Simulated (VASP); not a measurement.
# EuIn (P4/mmm) in VASP: a series of runs, part 2 of 2

VASP 6.6.1.

## 4. Single point, LDA, collinear spin, ferromagnetic start

The input, INCAR:

```
ADDGRID = F
ALGO = Normal
EDIFF = 1E-6
ENCUT = 520
GGA = CA
ISIF = 2
ISMEAR = 1
ISPIN = 2
LASPH = T
LCHARG = F
LMAXMIX = 6
LORBIT = 11
LREAL = F
LWAVE = F
MAGMOM = 7 0
NBANDS = 21
NELM = 100
PREC = Accurate
SIGMA = 0.2
```

The input, KPOINTS:

```
k-points
0
Gamma
  5 5 5
```

The input, POSCAR:

```
EuIn
1.0
    3.7945640000      0.0000000000      0.0000000000
    0.0000000000      3.7945640000      0.0000000000
    0.0000000000      0.0000000000      4.3007420000
Eu In
1 1
Direct
    0.0000000000      0.0000000000      0.0000000000
    0.5000000000      0.5000000000      0.5000000000
```

Potentials or basis: VASP PAW PBE potentials, release 64 (Eu, In).

Started as:

```
$ cat potpaw_PBE.64/Eu/POTCAR potpaw_PBE.64/In/POTCAR > POTCAR
$ mpirun -np 1 vasp_std > vasp.out
```

OUTCAR:

```text
EDIFF = 1E-6
   ENCUT = 520
   GGA = CA
   ISIF = 2
   ISMEAR = 1
   ISPIN = 2
   LASPH = T
   LORBIT = 11
   LREAL = F
   NELM = 100
   PREC = Accurate

 Found     18 irreducible k-points:

 Following reciprocal coordinates:
            Coordinates               Weight
  0.000000  0.000000  0.000000      1.000000
  0.200000  0.000000  0.000000      4.000000
  0.400000  0.000000  0.000000      4.000000
  0.200000  0.200000  0.000000      4.000000
  0.400000  0.200000  0.000000      8.000000
  0.400000  0.400000  0.000000      4.000000
   k-points           NKPTS =     18   k-points in BZ     NKDIM =     18   number of bands    NBANDS=     21
   number of dos      NEDOS =    301   number of ions     NIONS =      2
   total plane-waves  NPLWV =  25088
   dimension x,y,z NGX =    28 NGY =   28 NGZ =   32
   dimension x,y,z NGXF=    56 NGYF=   56 NGZF=   64
   ions per type =               1   1
   NGX,Y,Z   is equivalent  to a cutoff of  12.27, 12.27, 12.37 a.u.
   NGXF,Y,Z  is equivalent  to a cutoff of  24.53, 24.53, 24.74 a.u.
 SYSTEM =  unknown system
   PREC   = accura    normal or accurate (medium, high low for compatibility)
   ISTART =      0    job   : 0-new  1-cont  2-samecut
   ICHARG =      2    charge: 1-file 2-atom 10-const
   ISPIN  =      2    spin polarized calculation?
   LNONCOLLINEAR =      F non collinear calculations
   LSORBIT =      F    spin-orbit coupling
   LASPH  =      T    aspherical Exc in radial PAW
   ENCUT  =  520.0 eV  38.22 Ry    6.18 a.u.   7.06  7.06  8.00*2*pi/ulx,y,z
   NELM   =    100;   NELMIN=  2; NELMDL= -5     # of ELM steps
   EDIFF  = 0.1E-05   stopping-criterion for ELM
   LREAL  =      F    real-space projection
   EDIFFG = 0.1E-04   stopping-criterion for IOM
   NSW    =      0    number of steps for IOM
   IBRION =     -1    ionic relax: 0-MD 1-quasi-New 2-CG
   NFREE  =      0    steps in history (QN), initial steepest desc. (CG)
   ISIF   =      2    stress and relaxation
   ISYM   =      2    0-nonsym 1-usesym 2-fastsym
   POTIM  = 0.5000    time-step for ionic-motion
   TEBEG  =    0.0;   TEEND  =   0.0 temperature during run
   PSTRESS=    0.0 pullay stress
   NELECT =      20.0000    total number of electrons
   NUPDOWN=      -1.0000    fix difference up-down
   EMIN   =  10.00;   EMAX   =-10.00  energy-range for DOS
   EFERMI =   0.00;   METHOD = LEGACY
[... 28 lines left out ...]
  ext. energy  EPLUGINS =         0.00000000
  ---------------------------------------------------
  free energy    TOTEN  =       -15.55868054 eV

  energy without entropy =      -15.60926519  energy(sigma->0) =      -15.57554209

 E-fermi :   3.1882     XC(G=0):  -9.8484

 val. band max:        3.1734856186   @ k =   0.2000   0.0000   0.2000
 cond. band min:       3.2008260300   @ k =   0.0000   0.0000   0.0000
 fundamental gap:      0.0273404115
 Fermi energy:         3.1881988289

 spin component 1

 k-point     1 :       0.0000    0.0000    0.0000
  band No.  band energies     occupation
      1     -37.9172      1.00000
      2     -16.8127      1.00000
      3     -16.7012      1.00000
      4     -16.7012      1.00000
      5      -4.0318      1.00000
      6       2.8388      1.01655
[... 133 lines left out ...]
     20       8.5119      0.00000
     21       9.3906      0.00000

 [... further k-points ...]

 spin component 2

 k-point     1 :       0.0000    0.0000    0.0000
  band No.  band energies     occupation
      1     -35.1202      1.00000
      2     -14.7274      1.00000
      3     -14.5831      1.00000
      4     -14.5831      1.00000
      5      -3.8345      1.00000
      6       3.7830     -0.00011
[... 133 lines left out ...]
     20       9.6814      0.00000
     21      10.2790      0.00000

 [... further k-points ...]
[... 5 lines left out ...]
  --------------------------------------------------------------------------------------
  -------------------------------------------------------------------------------------
  Total       -1.7745247     -1.7745247     -1.4273870      0.0000000      0.0000000      0.0000000
  in kB      -45.9119220    -45.9119220    -36.9304973      0.0000000      0.0000000      0.0000000
  external PRESSURE =     -42.9181138 kB  Pullay stress =       0.0000000 kB

 VOLUME and BASIS-vectors are now :
 -----------------------------------------------------------------------------
  energy-cutoff  :      520.00
  volume of cell :       61.93
      direct lattice vectors                 reciprocal lattice vectors
     3.794564000  0.000000000  0.000000000     0.263534888  0.000000000  0.000000000
     0.000000000  3.794564000  0.000000000     0.000000000  0.263534888  0.000000000
     0.000000000  0.000000000  4.300742000     0.000000000  0.000000000  0.232518017

 POSITION                                       TOTAL-FORCE (eV/Angst)
 -----------------------------------------------------------------------------------
      0.00000      0.00000      0.00000         0.000000      0.000000      0.000000
      1.89728      1.89728      2.15037         0.000000      0.000000      0.000000
 -----------------------------------------------------------------------------------
    total drift:                               -0.000000     -0.000000     -0.000000

  FREE ENERGIE OF THE ION-ELECTRON SYSTEM (eV)
  ---------------------------------------------------
  free  energy   TOTEN  =       -15.5586805363 eV

  energy  without entropy=      -15.6092651897  energy(sigma->0) =      -15.57554209

 total charge

# of ion       s       p       d       f       tot
--------------------------------------------------
    1        2.049   5.677   0.331   6.627  14.683
    2        1.333   1.170   0.046   0.000   2.550
--------------------------------------------------
tot          3.382   6.847   0.377   6.627  17.233

 magnetization (x)

# of ion       s       p       d       f       tot
--------------------------------------------------
    1       -0.003  -0.081   0.088   6.610   6.613
    2       -0.020   0.043   0.012   0.000   0.035
--------------------------------------------------
tot         -0.023  -0.038   0.100   6.610   6.648
```

OSZICAR:

```text
N       E                     dE             d eps       ncg     rms          rms(c)
DAV:   1     0.120466949055E+03    0.12047E+03   -0.72785E+03  2032   0.362E+03
DAV:   2     0.791129673824E+01   -0.11256E+03   -0.99962E+02  2164   0.316E+02
[... 16 lines left out ...]
DAV:  19    -0.155589173792E+02   -0.12186E-03   -0.76086E-05  2574   0.135E-01    0.325E-01
DAV:  20    -0.155589435196E+02   -0.26140E-04   -0.11024E-05  2735   0.524E-02    0.316E-01
DAV:  21    -0.155587110011E+02    0.23252E-03   -0.15384E-04  2128   0.261E-01    0.111E-01
DAV:  22    -0.155586843442E+02    0.26657E-04   -0.27209E-05  2841   0.886E-02    0.426E-02
DAV:  23    -0.155586802653E+02    0.40789E-05   -0.28979E-06  1959   0.340E-02    0.186E-02
DAV:  24    -0.155586805363E+02   -0.27092E-06   -0.10233E-06  1626   0.107E-02
   1 F= -.15558681E+02 E0= -.15575542E+02  d E =0.505847E-01  mag=     7.0628
```

stdout:

```text
POSCAR found type information on POSCAR EuIn
 POSCAR found :  2 types and       2 ions
 scaLAPACK will be used
 -----------------------------------------------------------------------------
|                                                                             |
|                                                                             |
|     You enforced a specific xc type in the INCAR file but a different       |
|     I HOPE YOU KNOW WHAT YOU ARE DOING!                                     |
|                                                                             |
 -----------------------------------------------------------------------------

 LDA part: xc-table for (Slater(with rela. corr.)+CA(PZ))
 , standard interpolation
 POSCAR, INCAR and KPOINTS ok, starting setup
 FFT: planning ... GRIDC
 FFT: planning ... GRID_SOFT
 FFT: planning ... GRID
 WAVECAR not read
 entering main loop
```

Wall time 43 s (1 thread of Intel Xeon Platinum 8488C (Sapphire Rapids), shared host); peak memory 0.21 GiB.

The run converged, but some of its settings lie outside the range that counts as converged, so its numbers aren't taken as properties of the crystal.

What came out:

```
Free energy                                           : -15.5587 eV
Pressure                                              : -4.3 GPa
Band gap on the k mesh                                : none (metal or under the smearing width)
Net moment                                            : 7.06 μB per cell
Site moments                                          : Eu +6.61; In +0.04 μB
Valence electrons inside the program's atomic spheres : Eu 14.68; In 2.55
```

Caveat: the PAW data sets were made with another functional, which shifts forces and pressure a little; spin-orbit coupling is left out, which moves the levels of the heavy elements; without U or exact exchange the f levels are misplaced, which can shift volumes.
